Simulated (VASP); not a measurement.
# AlSn: molecular dynamics at constant energy

AlSn, P-6m2 (no. 187), 8 atoms in the cell. PBE, molecular dynamics; PAW potentials Sn, Al (PBE set).

Ensemble: NVE; Starting temperature (K): 1600.

## Input

INCAR:
```
SYSTEM = AlSn
ALGO = Fast ; ANDERSEN_PROB = 0.0
EDIFF = 1E-6 ; ENCUT = 240
GGA = PE ; IBRION = 0
ISIF = 2 ; ISMEAR = -1
ISYM = 0 ; KPAR = 2
LASPH = .True. ; LCHARG = .False.
LREAL = Auto ; LWAVE = .False.
MDALGO = 1 ; NELM = 60
NELMIN = 4 ; NSW = 60
POTIM = 2.0 ; PREC = Normal
RANDOM_SEED = 45429 0 0 ; SIGMA = 0.069
TEBEG = 1600
```

KPOINTS:
```
k-points
0
Gamma
  3 2 2
```

POSCAR:
```
AlSn
1.0
    4.1981056157      0.0000000000      0.0000000000
    0.0000000000      7.2713322218      0.0000000000
    0.0000000000      0.0000000000      6.6136940000
Sn Al
4 4
Direct
    0.0000000000      0.0000000000      0.2500000000
    0.0000000000      0.0000000000      0.7500000000
    0.5000000000      0.5000000000      0.2500000000
    0.5000000000      0.5000000000      0.7500000000
    0.5000000000      0.1666666666      0.0000000000
    0.5000000000      0.1666666666      0.5000000000
    0.0000000001      0.6666666666      0.0000000000
    0.0000000001      0.6666666666      0.5000000000
```

Commands:
```
cat potpaw_PBE.64/Sn/POTCAR potpaw_PBE.64/Al/POTCAR > POTCAR
mpirun -np 2 vasp_std > vasp.out
```

## Result

- Spread of the conserved energy (meV/atom): 0.14
- Rise of the mean potential energy above the start (meV/atom): 81.8
- Mean temperature (K): 878
- Electronic steps per ionic step after the first: 4.1

Course of the run:

| Time (fs) | Temperature (K) | Potential energy less the first (meV/atom) | Conserved energy less the first (meV/atom) |
|---|---|---|---|
| 2 | 1601 | 0.0 | 0.00 |
| 12 | 1511 | 10.1 | 0.02 |
| 20 | 1321 | 31.7 | 0.04 |
| 30 | 1011 | 66.8 | 0.08 |
| 38 | 798 | 90.9 | 0.11 |
| 48 | 661 | 106.4 | 0.10 |
| 56 | 640 | 108.7 | 0.08 |
| 66 | 663 | 106.1 | 0.07 |
| 74 | 689 | 103.2 | 0.07 |
| 84 | 697 | 102.2 | 0.06 |
| 92 | 675 | 104.7 | 0.08 |
| 102 | 662 | 106.3 | 0.13 |
| 110 | 728 | 98.8 | 0.14 |
| 120 | 892 | 80.3 | 0.09 |

The mean temperature lies below the starting 1600 K, since the atoms start on their sites and part of their kinetic energy turns into potential energy.

REPORT:
```
MDALGO =   1
         ANDERSEN_PROB =  0.00000000
               SCALING =       0
                 CNEXP =     9.000   14.000
           RANDOM_SEED =             45429                0                0

   original number of atomic DOF:         21
   number of independent constraints:      0
   number of active DOF:                  21

========================================
         MD step No.       1
========================================

  Atomic velocities initialized by STEP_tb

  >Energies
                    E_tot             E_pot             E_kin               EPS                ES
   e_b>   -0.27090745E+02   -0.28538975E+02    0.14482306E+01    0.00000000E+00    0.00000000E+00

  >Temperature
               T_sim     T_inst
   tmprt>   1600.000   1600.563

  >Thermostat, num. of collisions:                0

           RANDOM_SEED =             45429               96                0

[... steps left out ...]

========================================
         MD step No.      60
========================================

  >Energies
                    E_tot             E_pot             E_kin               EPS                ES
   e_b>   -0.27090016E+02   -0.27896799E+02    0.80678365E+00    0.00000000E+00    0.00000000E+00

  >Temperature
               T_sim     T_inst
   tmprt>   1600.000    891.646

  >Thermostat, num. of collisions:                0

           RANDOM_SEED =             45429             2928                0
```

OSZICAR:
```
N       E                     dE             d eps       ncg     rms          rms(c)
DAV:   1     0.394494869834E+02    0.39449E+02   -0.60308E+03   304   0.613E+02
DAV:   2    -0.250432171796E+02   -0.64493E+02   -0.61665E+02   398   0.105E+02
DAV:   3    -0.286910369087E+02   -0.36478E+01   -0.35629E+01   410   0.252E+01
DAV:   4    -0.287331948526E+02   -0.42158E-01   -0.41982E-01   365   0.305E+00
DAV:   5    -0.287342162144E+02   -0.10214E-02   -0.10210E-02   425   0.459E-01    0.482E+00
RMM:   6    -0.286104223139E+02    0.12379E+00   -0.34129E-02   304   0.971E-01    0.288E+00
RMM:   7    -0.285374775017E+02    0.72945E-01   -0.90788E-02   304   0.165E+00    0.228E-01
RMM:   8    -0.285387501203E+02   -0.12726E-02   -0.10647E-02   310   0.589E-01    0.437E-02
RMM:   9    -0.285389350779E+02   -0.18496E-03   -0.17060E-03   317   0.224E-01    0.438E-02
RMM:  10    -0.285389635738E+02   -0.28496E-04   -0.28858E-04   316   0.980E-02    0.150E-02
RMM:  11    -0.285389741738E+02   -0.10600E-04   -0.94562E-05   314   0.492E-02    0.118E-02
RMM:  12    -0.285389753066E+02   -0.11328E-05   -0.16729E-05   302   0.236E-02    0.758E-03
[... left out ...]
     58 T=   823. E= -.27089820E+02 F= -.27834601E+02 E0= -.27807065E+02  EK= 0.74478E+00 SP= 0.00E+00 SK= 0.00E+00
     59 T=   858. E= -.27089940E+02 F= -.27866112E+02 E0= -.27838103E+02  EK= 0.77617E+00 SP= 0.00E+00 SK= 0.00E+00
[... last step whole ...]
       N       E                     dE             d eps       ncg     rms          rms(c)
DAV:   1    -0.278967942800E+02   -0.30683E-01   -0.91044E-03   437   0.618E-01    0.467E-03
RMM:   2    -0.278967981975E+02   -0.39176E-05   -0.49535E-05   302   0.340E-02    0.900E-04
RMM:   3    -0.278967990421E+02   -0.84454E-06   -0.77989E-06   233   0.128E-02    0.184E-03
RMM:   4    -0.278967991740E+02   -0.13198E-06   -0.12205E-06   186   0.571E-03
     60 T=   892. E= -.27090016E+02 F= -.27896799E+02 E0= -.27868264E+02  EK= 0.80678E+00 SP= 0.00E+00 SK= 0.00E+00
```

Limits: 120 fs of 8 atoms are too short for converged averages; the cell is only 4.2 Å across, so each atom moves in step with near copies of itself.

VASP 6.6.1 took 212 s on 2 cores (Intel Xeon Platinum 8375C @ 2.90GHz (Ice Lake)), a shared host.
